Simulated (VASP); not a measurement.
# YSe (Fm-3m) in VASP: further runs

Runs on YSe. Level: PBEsol. Tasks: single point, relaxation of cell and atoms.

All numbers are computed with VASP 6.6.1; they aren't measurements. Logs are shortened: lines on timing, memory, paths and dates and some standing lists are left out, and cuts for length are marked.

## 1. The cell of the first run

It takes space group Fm-3m (No. 225, cubic). Conventional cell: a = 5.573 Å, b = 5.573 Å, c = 5.573 Å, α = 90.00°, β = 90.00°, γ = 90.00°. Within 3.7 Å of Y (site symmetry m-3m) lie 6 Se at 2.79 Å. Se (site symmetry m-3m) has 6 Y at 2.79 Å within 3.7 Å.

## 2. Single point, PBEsol (21.64 Å³/atom)

Input file INCAR:

```
ALGO = Normal ; EDIFF = 1E-6
ENCUT = 520 ; GGA = PS
ISIF = 2 ; ISMEAR = 0
LASPH = T ; LCHARG = F
LREAL = F ; LWAVE = F
NBANDS = 16 ; NELM = 60
PREC = Accurate ; SIGMA = 0.1
```

Input file KPOINTS:

```
k-points
0
Gamma
  12 12 12
```

Input file POSCAR:

```
YSe
1.0
    0.0000000000      2.7866410035      2.7866410035
    2.7866410035      0.0000000000      2.7866410035
    2.7866410035      2.7866410035      0.0000000000
Y Se
1 1
Direct
    0.5000000000      0.5000000000      0.5000000000
    0.0000000000      0.0000000000      0.0000000000
```

Potentials or basis: VASP PAW PBE potentials, release 64 (Y_sv, Se).

Run with:

```sh
$ cat potpaw_PBE.64/Y_sv/POTCAR potpaw_PBE.64/Se/POTCAR > POTCAR
$ mpirun -np 1 vasp_std > vasp.out
```

OUTCAR:

```text
EDIFF = 1E-6
   ENCUT = 520
   GGA = PS
   ISIF = 2
   ISMEAR = 0
   LASPH = T
   LREAL = F
   NELM = 60
   PREC = Accurate

 ion  position               nearest neighbor table
   1  0.500  0.500  0.500-   2 2.79   2 2.79   2 2.79   2 2.79   2 2.79   2 2.79
   2  0.000  0.000  0.000-   1 2.79   1 2.79   1 2.79   1 2.79   1 2.79   1 2.79

  LATTYP: Found a face centered cubic cell.
 ALAT       =     5.5732820070

  Lattice vectors:

 A1 = (   0.0000000000,   2.7866410035,   2.7866410035)
 A2 = (   2.7866410035,   0.0000000000,   2.7866410035)
 A3 = (   2.7866410035,   2.7866410035,   0.0000000000)

Analysis of symmetry for initial positions (statically):
=====================================================================
 Subroutine PRICEL returns:
 Original cell was already a primitive cell.

 Routine SETGRP: Setting up the symmetry group for a
 face centered cubic supercell.

 Subroutine GETGRP returns: Found 48 space group operations
 (whereof 48 operations were pure point group operations)
 out of a pool of 48 trial point group operations.

The static configuration has the point symmetry O_h .

Analysis of symmetry for dynamics (positions and initial velocities):
=====================================================================
 Subroutine PRICEL returns:
 Original cell was already a primitive cell.

 Routine SETGRP: Setting up the symmetry group for a
 face centered cubic supercell.

 Subroutine GETGRP returns: Found 48 space group operations
 (whereof 48 operations were pure point group operations)
 out of a pool of 48 trial point group operations.

The dynamic configuration has the point symmetry O_h .

 Subroutine INISYM returns: Found 48 space group operations
 (whereof 48 operations are pure point group operations),
 and found     1 'primitive' translations

----------------------------------------------------------------------------------------

                                     Primitive cell

  volume of cell :      43.2786

  direct lattice vectors                    reciprocal lattice vectors
     0.000000000  2.786641004  2.786641004    -0.179427490  0.179427490  0.179427490
     2.786641004  0.000000000  2.786641004     0.179427490 -0.179427490  0.179427490
     2.786641004  2.786641004  0.000000000     0.179427490  0.179427490 -0.179427490

  length of vectors
     3.940905501  3.940905501  3.940905501     0.310777528  0.310777528  0.310777528

  position of ions in fractional coordinates (direct lattice)
[... 73 lines left out ...]
   ISPIN  =      1    spin polarized calculation?
   LNONCOLLINEAR =      F non collinear calculations
   LSORBIT =      F    spin-orbit coupling
   LASPH  =      T    aspherical Exc in radial PAW
   ENCUT  =  520.0 eV  38.22 Ry    6.18 a.u.   7.33  7.33  7.33*2*pi/ulx,y,z
   NELM   =     60;   NELMIN=  2; NELMDL= -5     # of ELM steps
   EDIFF  = 0.1E-05   stopping-criterion for ELM
   LREAL  =      F    real-space projection
   EDIFFG = 0.1E-04   stopping-criterion for IOM
   NSW    =      0    number of steps for IOM
   IBRION =     -1    ionic relax: 0-MD 1-quasi-New 2-CG
   NFREE  =      0    steps in history (QN), initial steepest desc. (CG)
   ISIF   =      2    stress and relaxation
   ISYM   =      2    0-nonsym 1-usesym 2-fastsym
   POTIM  = 0.5000    time-step for ionic-motion
   TEBEG  =    0.0;   TEEND  =   0.0 temperature during run
   PSTRESS=    0.0 pullay stress
   NELECT =      17.0000    total number of electrons
   NUPDOWN=      -1.0000    fix difference up-down
   EMIN   =  10.00;   EMAX   =-10.00  energy-range for DOS
   EFERMI =   0.00;   METHOD = LEGACY
   ISMEAR =     0;   SIGMA  =   0.10  broadening in eV -4-tet -1-fermi 0-gaus
   EFERMI_NEDOS =   21; number of points for ismear=-14 and -15
   IALGO  =     38    algorithm
   IMIX   =      4    mixing-type and parameters
     AMIX     =   0.40;   BMIX     =  1.00
     AMIX_MAG =   1.60;   BMIX_MAG =  1.00
  volume/ion in A,a.u.               =      21.64       146.03
  Fermi-wavevector in a.u.,A,eV,Ry     =   1.198947  2.265682 19.558032  1.437475
  Thomas-Fermi vector in A             =   2.334823
   LORBIT       =      0    0 simple, 1 ext, 2 COOP (PROOUT), +10 PAW based schemes
   GGA     = PS    functional components
   LHFCALC =     F    Hartree Fock is set to
   AEXX    =    0.0000 exact exchange contribution
   IVDW    =     0    specifies the selected vdW correction
   LEPSILON=     F    determine dielectric tensor
   LRPA    =     F    only Hartree local field effects (RPA)
 non-spin polarized calculation
 Gauss-broadening in eV      SIGMA  =   0.10
  energy-cutoff  :      520.00
  volume of cell :       43.28
 maximum number of plane-waves:      1211
 NGX is ok and might be reduce to    30
   NGX = 15   NGY = 15   NGZ = 15

 number of electron      16.9999998 magnetization

 Free energy of the ion-electron system (eV)
  ---------------------------------------------------
  ext. energy  EPLUGINS =         0.00000000
  ---------------------------------------------------
  free energy    TOTEN  =       -14.34155349 eV

  energy without entropy =      -14.33955649  energy(sigma->0) =      -14.34055499

 E-fermi :   6.5005     XC(G=0): -10.7425

 val. band max:        6.4601425014   @ k =  -0.0833   0.0833   0.0000
 cond. band min:       6.5021053635   @ k =   0.1667   0.0000   0.0000
 fundamental gap:      0.0419628621
 Fermi energy:         6.5005390354

 k-point     1 :       0.0000    0.0000    0.0000
  band No.  band energies     occupation
      1     -36.7580      2.00000
      2     -16.7651      2.00000
      3     -16.7651      2.00000
      4     -16.7651      2.00000
      5      -8.9319      2.00000
      6       3.5772      2.00000
[... 433 lines left out ...]
      3     -16.8541      2.00000
      4     -16.8021      2.00000
      5      -7.6993      2.00000
      6      -0.2605      2.00000
[... 8 lines left out ...]
     15      13.8428      0.00000
     16      14.3064      0.00000

 [... further k-points ...]
[... 5 lines left out ...]
  --------------------------------------------------------------------------------------
  -------------------------------------------------------------------------------------
  Total        1.6871030      1.6871030      1.6871030      0.0000000      0.0000000      0.0000000
  in kB       62.4567127     62.4567127     62.4567127      0.0000000      0.0000000      0.0000000
  external PRESSURE =      62.4567127 kB  Pullay stress =       0.0000000 kB

 VOLUME and BASIS-vectors are now :
 -----------------------------------------------------------------------------
  energy-cutoff  :      520.00
  volume of cell :       43.28
      direct lattice vectors                 reciprocal lattice vectors
     0.000000000  2.786641004  2.786641004    -0.179427490  0.179427490  0.179427490
     2.786641004  0.000000000  2.786641004     0.179427490 -0.179427490  0.179427490
     2.786641004  2.786641004  0.000000000     0.179427490  0.179427490 -0.179427490

 POSITION                                       TOTAL-FORCE (eV/Angst)
 -----------------------------------------------------------------------------------
      2.78664      2.78664      2.78664         0.000000     -0.000000     -0.000000
      0.00000      0.00000      0.00000        -0.000000      0.000000      0.000000
 -----------------------------------------------------------------------------------
    total drift:                                0.000000     -0.000000      0.000000

  FREE ENERGIE OF THE ION-ELECTRON SYSTEM (eV)
  ---------------------------------------------------
  free  energy   TOTEN  =       -14.3415534926 eV

  energy  without entropy=      -14.3395564904  energy(sigma->0) =      -14.34055499
```

OSZICAR:

```text
N       E                     dE             d eps       ncg     rms          rms(c)
DAV:   1     0.577636797228E+02    0.57764E+02   -0.78919E+03  2312   0.972E+02
DAV:   2    -0.113361337504E+02   -0.69100E+02   -0.65455E+02  3120   0.212E+02
DAV:   3    -0.148340282128E+02   -0.34979E+01   -0.34732E+01  3456   0.351E+01
DAV:   4    -0.149225948490E+02   -0.88567E-01   -0.88550E-01  2744   0.486E+00
DAV:   5    -0.149242326261E+02   -0.16378E-02   -0.16377E-02  3288   0.534E-01    0.290E+01
DAV:   6    -0.144060781971E+02    0.51815E+00   -0.62291E-01  2728   0.513E+00    0.201E+01
DAV:   7    -0.143631478060E+02    0.42930E-01   -0.43958E-01  3344   0.424E+00    0.388E+00
DAV:   8    -0.143419862066E+02    0.21162E-01   -0.10407E-01  2656   0.218E+00    0.292E-01
DAV:   9    -0.143415452277E+02    0.44098E-03   -0.63039E-03  2664   0.571E-01    0.145E-01
DAV:  10    -0.143415498182E+02   -0.45905E-05   -0.17877E-04  3064   0.104E-01    0.121E-01
DAV:  11    -0.143415558021E+02   -0.59839E-05   -0.33802E-05  2720   0.457E-02    0.569E-02
DAV:  12    -0.143415536467E+02    0.21554E-05   -0.50876E-06  2736   0.180E-02    0.510E-03
DAV:  13    -0.143415534926E+02    0.15412E-06   -0.24126E-07  1544   0.399E-03
   1 F= -.14341553E+02 E0= -.14340555E+02  d E =-.199700E-02
```

stdout:

```text
POSCAR found type information on POSCAR Y Se
 POSCAR found :  2 types and       2 ions
 scaLAPACK will be used
 -----------------------------------------------------------------------------
|                                                                             |
|                                                                             |
|     You enforced a specific xc type in the INCAR file but a different       |
|     I HOPE YOU KNOW WHAT YOU ARE DOING!                                     |
|                                                                             |
 -----------------------------------------------------------------------------

 LDA part: xc-table for (Slater+PW92), standard interpolation
 POSCAR, INCAR and KPOINTS ok, starting setup
 FFT: planning ... GRIDC
 FFT: planning ... GRID_SOFT
 FFT: planning ... GRID
 WAVECAR not read
 entering main loop
```

It took 36 s on 1 thread of Intel Xeon 8481C, shared host; peak memory 0.22 GiB.

Results:

* Free energy: -14.3416 eV
* Pressure: 6.2 GPa
* Band gap on the k mesh: zero (an odd number of electrons rules out a gap without spin polarisation)

Caveat: the cell stands under pressure; the PAW data sets were made with another functional, which shifts forces and pressure a little; an odd number of electrons without spin polarisation forces a metal; a magnetic or distorted state may lie lower.

## 3. Relaxation of cell and atoms, PBEsol

This run uses another cell than the first one, of 23.19 Å³/atom.

Input file INCAR:

```
  ALGO = Normal
  EDIFF = 1E-6
  EDIFFG = -0.005
  ENCUT = 600
  GGA = PS
  IBRION = 2
  ISIF = 3
  ISMEAR = 0
  LASPH = True
  LCHARG = False
  LREAL = False
  LWAVE = False
  NELM = 100
  NSW = 100
  PREC = Accurate
  SIGMA = 0.1
```

KPOINTS is that of step 2.

Input file POSCAR:

```
YSe
1.0
    0.0000000000      2.8515000000      2.8515000000
    2.8515000000      0.0000000000      2.8515000000
    2.8515000000      2.8515000000      0.0000000000
Y Se
1 1
Direct
    0.5000000000      0.5000000000      0.5000000000
    0.0000000000      0.0000000000      0.0000000000
```

Potentials or basis: VASP PAW PBE potentials, release 64 (Y_sv, Se).

Run with:

```sh
$ cat potpaw_PBE.64/Y_sv/POTCAR potpaw_PBE.64/Se/POTCAR > POTCAR
$ mpirun -np 1 vasp_std > vasp.out
```

Run time: 36 s. Hardware: 1 thread of Intel Xeon 8481C, shared host; peak memory 0.25 GiB.

It converged, with:

- Free energy: -14.3934 eV
- Relaxed volume: 23.03 Å³/atom
- Relaxed cell: a = 4.024 Å, b = 4.024 Å, c = 4.024 Å, α = 60.00°, β = 60.00°, γ = 60.00°
- Space group after relaxing (to 0.1 Å): Fm-3m (No. 225)
- Energy gained by relaxing: 0.3 meV/atom
- Ionic steps: 3
- Pressure after relaxing: 0.0 GPa
- Band gap on the k mesh: zero (an odd number of electrons rules out a gap without spin polarisation)

The path:
| step | energy change (eV) | largest force (eV/Å) | pressure (GPa) | volume (Å³) |
| --- | --- | --- | --- | --- |
| 1 | 0.0000 | 0.0000 | -0.56 | 46.37 |
| 2 | -0.0002 | 0.0000 | 0.46 | 45.83 |
| 3 | -0.0005 | 0.0000 | 0.00 | 46.07 |

Final structure:
```cif
data_structure
_symmetry_space_group_name_H-M 'P 1'
_symmetry_Int_Tables_number 1
_cell_length_a 4.0239
_cell_length_b 4.0239
_cell_length_c 4.0239
_cell_angle_alpha 60.000
_cell_angle_beta 60.000
_cell_angle_gamma 60.000
_cell_volume 46.07
loop_
_atom_site_label
_atom_site_type_symbol
_atom_site_fract_x
_atom_site_fract_y
_atom_site_fract_z
_atom_site_occupancy
Y1 Y 0.50000 0.50000 0.50000 1
Se1 Se 0.00000 0.00000 0.00000 1
```

Levels at points of the mesh, in eV from the Fermi level:
```tsv
k point	band 5	band 6	band 7	band 8	band 9	band 10	band 11	band 12
(0.00, 0.00, 0.00)	-15.23	-2.98	-2.98	-2.98	-0.24	-0.24	-0.24	0.57
(0.50, 0.00, 0.00)	-14.09	-6.95	-4.92	-4.92	1.73	2.36	2.36	2.45
(0.50, 0.50, 0.00)	-14.60	-5.48	-3.86	-3.86	-2.23	1.71	2.56	3.28
```

Caveat: the PAW data sets were made with another functional, which shifts forces and pressure a little; an odd number of electrons without spin polarisation forces a metal; a magnetic or distorted state may lie lower.

## 4. Single point, PBEsol (23.71 Å³/atom)

This run uses another cell than the first one, of 23.71 Å³/atom.

Input file INCAR:

```
SYSTEM = YSe
PREC = Accurate
ENCUT = 520
EDIFF = 1E-7
ISMEAR = 0
SIGMA = 0.1
LREAL = .False.
LASPH = .True.
NELM = 60
ALGO = Normal
ISIF = 2
LWAVE = .False.
LCHARG = .False.
GGA = PS
NBANDS = 16
```

Input file KPOINTS:

```
regular mesh
0
Gamma
  12 12 12
  0 0 0
```

Input file POSCAR:

```
YSe
1.0
    0.0000000000      2.8728799622      2.8728799622
    2.8728799622      0.0000000000      2.8728799622
    2.8728799622      2.8728799622      0.0000000000
Y Se
1 1
Direct
    0.5000000000      0.5000000000      0.5000000000
    0.0000000000      0.0000000000      0.0000000000
```

Run with:

```sh
$ cat potpaw_PBE.64/Y_sv/POTCAR potpaw_PBE.64/Se/POTCAR > POTCAR
$ mpirun -np 1 vasp_std > vasp.out
```

It took 54 s on 1 thread of Intel Xeon 8481C, shared host; peak memory 0.23 GiB.

Results (log left out):

```
Free energy            : -14.3830 eV
Pressure               : -2.4 GPa
Band gap on the k mesh : zero (an odd number of electrons rules out a gap without spin polarisation)
```

Levels at points of the mesh, in eV from the Fermi level:
```tsv
k point	band 6	band 7	band 8	band 9	band 10	band 11	band 12	band 13
(0.00, 0.00, 0.00)	-3.00	-3.00	-3.00	-0.22	-0.22	-0.22	0.55	0.55
(0.50, 0.00, 0.00)	-6.85	-4.85	-4.85	1.66	2.27	2.27	2.34	5.54
(0.50, 0.50, 0.00)	-5.45	-3.87	-3.87	-2.15	1.65	2.38	3.15	3.15
```

Caveat: the PAW data sets were made with another functional, which shifts forces and pressure a little; an odd number of electrons without spin polarisation forces a metal; a magnetic or distorted state may lie lower.

## 5. The runs side by side

| task | cell | cutoff (eV) | gap on the mesh (eV) | pressure (GPa) |
| --- | --- | --- | --- | --- |
| single point | a = 3.941 Å, angles 60.0°, 2 atoms | 520 | none | 6.2 |
| relaxation of cell and atoms | relaxed from a = 4.033 Å, angles 60.0°, 2 atoms | 600 | none | 0.0 |
| single point | a = 4.063 Å, angles 60.0°, 2 atoms | 520 | none | -2.4 |

Alike in all rows: level PBEsol; potentials or basis VASP PAW PBE potentials, release 64 (Y_sv, Se); no spin polarisation; k mesh 12 × 12 × 12; smearing gaussian 0.1 eV.

Caveats: the PAW data sets were made with another functional, which shifts forces and pressure a little; an odd number of electrons without spin polarisation forces a metal; a magnetic or distorted state may lie lower; the cell stands under pressure (at least some runs).

Total energies depend on the potentials used, so only differences within one code and one set of settings carry meaning.

The gap in the log of VASP goes by the Fermi energy; the results here count the filled bands.